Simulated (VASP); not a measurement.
# GW on HfS2

How does the gap of HfS2 change from the starting functional to GW? The cell is of the CdI2 type, one of the forms listed for this formula. The start joins lattice constants measured in a paper with the fractional positions of a database entry.

Program: VASP 6.6.1. Level of theory: PBE; plane waves and PAW (Hf_sv_GW, S), in the first sound run; inputs show where later runs differ. Results are calculated unless marked as measured.

## 1. The structure

The structure is trigonal, space group P-3m1 (No. 164). Conventional cell: a = 3.635 Å, b = 3.635 Å, c = 5.850 Å, α = 90.00°, β = 90.00°, γ = 120.00°. Nearest to Hf lie 6 S at 2.51 Å. S has 3 Hf at 2.51 Å nearest. Farther neighbours and most contacts between anions are not listed.

## 2. Relaxation

The atoms are relaxed first inside the given cell, which is kept (ISIF = 2), since band edges depend on the positions.

Contents of INCAR:

```
SYSTEM = HfS2
PREC = Accurate
ENCUT = 410
EDIFF = 1E-06
NELM = 100
ISMEAR = 0
SIGMA = 0.05
LREAL = .FALSE.
ALGO = Normal
GGA = PE
NBANDS = 18
LASPH = .TRUE.
LWAVE = .FALSE.
LCHARG = .FALSE.
KPAR = 8
IBRION = 2
NSW = 60
ISIF = 2
EDIFFG = -0.01
```

Contents of POSCAR:

```
HfS2
1.0
    3.6350000000      0.0000000000      0.0000000000
   -1.8175000000      3.1480020000      0.0000000000
    0.0000000000      0.0000000000      5.8500000000
Hf S
1 2
Direct
    0.0000000000      0.0000000000      0.0000000000
    0.6666666700      0.3333333300      0.7639520500
    0.3333333300      0.6666666700      0.2360479500
```

Contents of KPOINTS:

```
Automatic mesh
0
Gamma
7 7 4
0 0 0
```

The projector-augmented-wave data sets are Hf_sv_GW and S (PBE family, release 64).

Launch:

```console
mpirun -np 8 vasp_std
```

What it wrote:

```text
[banner, memory and clock lines left out]
running    8 mpi-ranks, on    1 nodes
 distrk:  each k-point on    1 cores,    8 groups
 distr:  one band on    1 cores,    1 groups

 POSCAR found type information on POSCAR HfS
 POSCAR found :  2 types and       3 ions
|                                                                             |
|           W    W    AA    RRRRR   N    N  II  N    N   GGGG   !!!           |
|           W    W   A  A   R    R  NN   N  II  NN   N  G    G  !!!           |
|           W    W  A    A  R    R  N N  N  II  N N  N  G       !!!           |
|           W WW W  AAAAAA  RRRRR   N  N N  II  N  N N  G  GGG   !            |
|           WW  WW  A    A  R   R   N   NN  II  N   NN  G    G                |
|           W    W  A    A  R    R  N    N  II  N    N   GGGG   !!!           |
|                                                                             |
|     For optimal performance we recommend to set                             |
|       NCORE = 2 up to number-of-cores-per-socket                            |
|     NCORE specifies how many cores store one orbital (NPAR=cpu/NCORE).      |
|     This setting can greatly improve the performance of VASP for DFT.       |
|     The default, NCORE=1 might be grossly inefficient on modern             |
|     multi-core architectures or massively parallel machines. Do your        |
|     Unfortunately you need to use the default for GW and RPA                |
|     calculations (for HF NCORE is supported but not extensively tested      |
|     yet).                                                                   |
|                                                                             |

 LDA part: xc-table for (Slater+PW92), standard interpolation
 POSCAR, INCAR and KPOINTS ok, starting setup
 FFT: planning ... GRIDC
 FFT: planning ... GRID_SOFT
 FFT: planning ... GRID
 WAVECAR not read
 entering main loop
       N       E                     dE             d eps       ncg     rms          rms(c)
DAV:   1     0.153419958266E+03    0.15342E+03   -0.10472E+04  1008   0.100E+03
DAV:   2    -0.189191718067E+02   -0.17234E+03   -0.16938E+03  1374   0.253E+02
DAV:   3    -0.283320703521E+02   -0.94129E+01   -0.93922E+01  1354   0.665E+01
DAV:   4    -0.283969147104E+02   -0.64844E-01   -0.64808E-01  1436   0.598E+00
DAV:   5    -0.283978229673E+02   -0.90826E-03   -0.90799E-03  1420   0.612E-01    0.882E+01
DAV:   6    -0.257905567541E+02    0.26073E+01   -0.66659E+00  1110   0.122E+01    0.638E+01
DAV:   7    -0.258935288503E+02   -0.10297E+00   -0.40479E+00  1342   0.106E+01    0.811E+00
DAV:   8    -0.256452373787E+02    0.24829E+00   -0.11494E+00  1154   0.531E+00    0.432E+00
DAV:   9    -0.256299689297E+02    0.15268E-01   -0.11973E-01  1292   0.185E+00    0.935E+00
DAV:  10    -0.256275930201E+02    0.23759E-02   -0.24513E-02  1316   0.900E-01    0.409E+00
DAV:  11    -0.256276718478E+02   -0.78828E-04   -0.96623E-04  1322   0.223E-01    0.824E-01
DAV:  12    -0.256276467882E+02    0.25060E-04   -0.15566E-04  1210   0.742E-02    0.403E-01
DAV:  13    -0.256276498566E+02   -0.30685E-05   -0.28124E-05  1350   0.283E-02    0.735E-02
DAV:  14    -0.256276507858E+02   -0.92917E-06   -0.32782E-06  1198   0.979E-03
   1 F= -.25627651E+02 E0= -.25627651E+02  d E =-.256277E+02
 curvature:   0.00 expect dE= 0.000E+00 dE for cont linesearch  0.000E+00
 trial: gam= 0.00000 g(F)=  0.639E-01 g(S)=  0.000E+00 ort = 0.000E+00 (trialstep = 0.100E+01)
 search vector abs. value=  0.639E-01
 bond charge predicted
       N       E                     dE             d eps       ncg     rms          rms(c)
DAV:   1    -0.256621507453E+02   -0.34501E-01   -0.33365E+00  1018   0.794E+00    0.240E+00
DAV:   2    -0.256719462530E+02   -0.97955E-02   -0.13086E-01  1256   0.193E+00    0.803E-01
DAV:   3    -0.256715650282E+02    0.38122E-03   -0.25710E-03  1432   0.295E-01    0.289E-01
DAV:   4    -0.256715506408E+02    0.14387E-04   -0.35731E-04  1352   0.975E-02    0.235E-01
DAV:   5    -0.256715384940E+02    0.12147E-04   -0.23178E-05  1230   0.261E-02    0.954E-02
DAV:   6    -0.256715319327E+02    0.65613E-05   -0.43440E-05  1220   0.336E-02    0.891E-02
DAV:   7    -0.256715315592E+02    0.37344E-06   -0.64611E-06  1132   0.140E-02
   2 F= -.25671532E+02 E0= -.25671532E+02  d E =-.438808E-01
 trial-energy change:   -0.043881  1 .order   -0.043985   -0.063926   -0.024044
 step:   1.6029(harm=  1.6029)  dis= 0.06294  next Energy=   -25.678884 (dE=-0.512E-01)
 bond charge predicted
       N       E                     dE             d eps       ncg     rms          rms(c)
DAV:   1    -0.256754978724E+02   -0.39659E-02   -0.12112E+00  1012   0.476E+00    0.133E+00
DAV:   2    -0.256790987522E+02   -0.36009E-02   -0.48120E-02  1288   0.116E+00    0.476E-01
DAV:   3    -0.256789572530E+02    0.14150E-03   -0.85135E-04  1408   0.170E-01    0.174E-01
DAV:   4    -0.256789498870E+02    0.73660E-05   -0.11995E-04  1346   0.558E-02    0.139E-01
DAV:   5    -0.256789439462E+02    0.59408E-05   -0.11777E-05  1256   0.179E-02    0.520E-02
DAV:   6    -0.256789412446E+02    0.27016E-05   -0.14805E-05  1234   0.191E-02    0.542E-02
DAV:   7    -0.256789410774E+02    0.16721E-06   -0.17941E-06   980   0.741E-03
   3 F= -.25678941E+02 E0= -.25678941E+02  d E =-.512903E-01
 curvature:  -0.80 expect dE=-0.361E-05 dE for cont linesearch -0.361E-05
 trial: gam=-0.00832 g(F)=  0.450E-05 g(S)=  0.000E+00 ort = 0.536E-03 (trialstep = 0.112E+01)
 search vector abs. value=  0.417E-09
 reached required accuracy - stopping structural energy minimisation
```

It took 18 s on 8 MPI ranks of AMD EPYC 7R43, shared host; peak memory 1.2 GiB.

Lines that name or quote the potential files are left out of all logs, and their timing lines are given in words.

OUTCAR, selected parts (step 2):

```text
ion  position               nearest neighbor table
   1  0.000  0.000  0.000-   3 2.51   2 2.51   3 2.51   2 2.51   2 2.51   3 2.51
   2  0.667  0.333  0.764-   1 2.51   1 2.51   1 2.51
   3  0.333  0.667  0.236-   1 2.51   1 2.51   1 2.51

  LATTYP: Found a hexagonal cell.
 ALAT       =     3.6350000000
 C/A-ratio  =     1.6093535076

 Subroutine GETGRP returns: Found 12 space group operations
 (whereof 12 operations were pure point group operations)

The static configuration has the point symmetry D_3d.

 Found     28 irreducible k-points:

   k-points           NKPTS =     28   k-points in BZ     NKDIM =     28   number of bands    NBANDS=     18

   dimension x,y,z NGX =    24 NGY =   24 NGZ =   40
   dimension x,y,z NGXF=    48 NGYF=   48 NGZF=   80

   ENCUT  =  410.0 eV  30.13 Ry    5.49 a.u.   6.00  6.00  9.66*2*pi/ulx,y,z

   NELECT =      24.0000    total number of electrons

 k-points in reciprocal lattice and weights: Automatic mesh
   0.00000000  0.00000000  0.00000000       0.005
   0.14285714 -0.00000000  0.00000000       0.031
   0.28571429 -0.00000000  0.00000000       0.031
   0.42857143 -0.00000000  0.00000000       0.031
   0.14285714  0.14285714  0.00000000       0.031
   0.28571429  0.14285714  0.00000000       0.061
   0.42857143  0.14285714  0.00000000       0.031
   0.28571429  0.28571429  0.00000000       0.031
   0.00000000  0.00000000  0.25000000       0.010
[...]
0.42857143  0.14285714  0.50000000       0.031
   0.28571429  0.28571429  0.50000000       0.031

 average (electrostatic) potential at core
       1 -87.3769       2 -85.8900       3 -85.8900

 E-fermi :   4.9889

 k-point     1 :       0.0000    0.0000    0.0000
  band No.  band energies     occupation
    ...
      8       1.8239      2.00000
      9       1.8239      2.00000
     10       4.5269      2.00000
     11       4.5269      2.00000
     12       4.6703      2.00000
     13       6.5736      0.00000
     14       6.5736      0.00000
     15       7.1935      0.00000
     16       9.9674      0.00000
     17       9.9674      0.00000
    ...

 k-point     2 :       0.1429   -0.0000    0.0000
  band No.  band energies     occupation
    ...
      8       1.5940      2.00000
      9       1.9420      2.00000
     10       3.2634      2.00000
     11       4.0339      2.00000
     12       4.6106      2.00000
     13       6.5177      0.00000
     14       7.1667      0.00000
     15       7.5428      0.00000
     16       9.5987      0.00000
     17       9.9710      0.00000
    ...

 k-point     3 :       0.2857   -0.0000    0.0000
  band No.  band energies     occupation
    ...
      8       1.3511      2.00000
      9       1.6534      2.00000
     10       2.1352      2.00000
     11       3.4483      2.00000
     12       3.8877      2.00000
     13       6.1109      0.00000
     14       7.9656      0.00000
     15       8.2291      0.00000
     16      10.3288      0.00000
     17      10.3694      0.00000
    ...

  Total        0.3221627      0.3221626      0.7295072     -0.0000000      0.0000000      0.0000000
  in kB        7.7106415      7.7106398     17.4600253     -0.0000000      0.0000000      0.0000000
  external PRESSURE =      10.9604355 kB  Pullay stress =       0.0000000 kB

  energy-cutoff  :      410.00
  volume of cell :       66.94
      direct lattice vectors                 reciprocal lattice vectors
     3.635000000  0.000000000  0.000000000     0.275103164  0.158830903  0.000000000
    -1.817500000  3.148002000  0.000000000     0.000000000  0.317661806  0.000000000
     0.000000000  0.000000000  5.850000000     0.000000000  0.000000000  0.170940171

 POSITION                                       TOTAL-FORCE (eV/Angst)
 -----------------------------------------------------------------------------------
      0.00000      0.00000      0.00000         0.000000      0.000000      0.000000
      1.81750      1.04933      4.40618         0.000000      0.000000     -0.006829
     -0.00000      2.09867      1.44382        -0.000000     -0.000000      0.006829
 -----------------------------------------------------------------------------------
    total drift:                                0.000000     -0.000000     -0.000000

  FREE ENERGIE OF THE ION-ELECTRON SYSTEM (eV)
  ---------------------------------------------------
  free  energy   TOTEN  =       -25.6789410774 eV

  energy  without entropy=      -25.6789410774  energy(sigma->0) =      -25.67894108

 reached required accuracy - stopping structural energy minimisation

[... 3 further parts left out ...]
```

The run keeps the 12 symmetry operations of its start, so it cannot find a distortion of lower symmetry.

The steps of the relaxation:

| step | energy less that of the first step (eV) | largest force (eV/Å) |
| --- | --- | --- |
| 1 | 0.0000 | 0.8140 |
| 2 | -0.0439 | 0.3062 |
| 3 | -0.0513 | 0.0068 |

The atoms that moved most (Å):

| atom | dx | dy | dz | length |
| --- | --- | --- | --- | --- |
| S2 | 0.000 | 0.000 | -0.063 | 0.063 |
| S3 | 0.000 | 0.000 | 0.063 | 0.063 |

The relaxed structure:

```cif
data_structure
_symmetry_space_group_name_H-M 'P 1'
_symmetry_Int_Tables_number 1
_cell_length_a 3.6350
_cell_length_b 3.6350
_cell_length_c 5.8500
_cell_angle_alpha 90.000
_cell_angle_beta 90.000
_cell_angle_gamma 120.000
_cell_volume 66.94
loop_
_atom_site_label
_atom_site_type_symbol
_atom_site_fract_x
_atom_site_fract_y
_atom_site_fract_z
_atom_site_occupancy
Hf1 Hf 0.00000 0.00000 0.00000 1
S2 S 0.66667 0.33333 0.75319 1
S3 S 0.33333 0.66667 0.24681 1
```

Numbers from this step:

```
free energy (TOTEN) : -25.68 eV
Fermi energy        : 4.989 eV
pressure            : 1.096 GPa
```

At PBE, with these data sets, the largest force is down to 0.0068 eV/Å.

(Continued in part 2 of 4.)

[Lines on the potential files, build, host, timing and source positions are cut from VASP's logs without a mark.]

[Logs are printed without paths, hosts, clocks, repeated set-up lines and the standing remarks that a program may print on its own settings, such as how far it seeks lower states.]

[Hosts, paths, dates, database ids (printed as entryN), source tags and the programs' standing remarks are cut or masked in the printed files.]

[Pressures printed for these runs are not shown converged in the cutoff: they can be off by several GPa and have the wrong sign.]

[In band tables of VASP the shares of atoms and orbitals are scaled to a sum of 1 inside the atoms' spheres.]
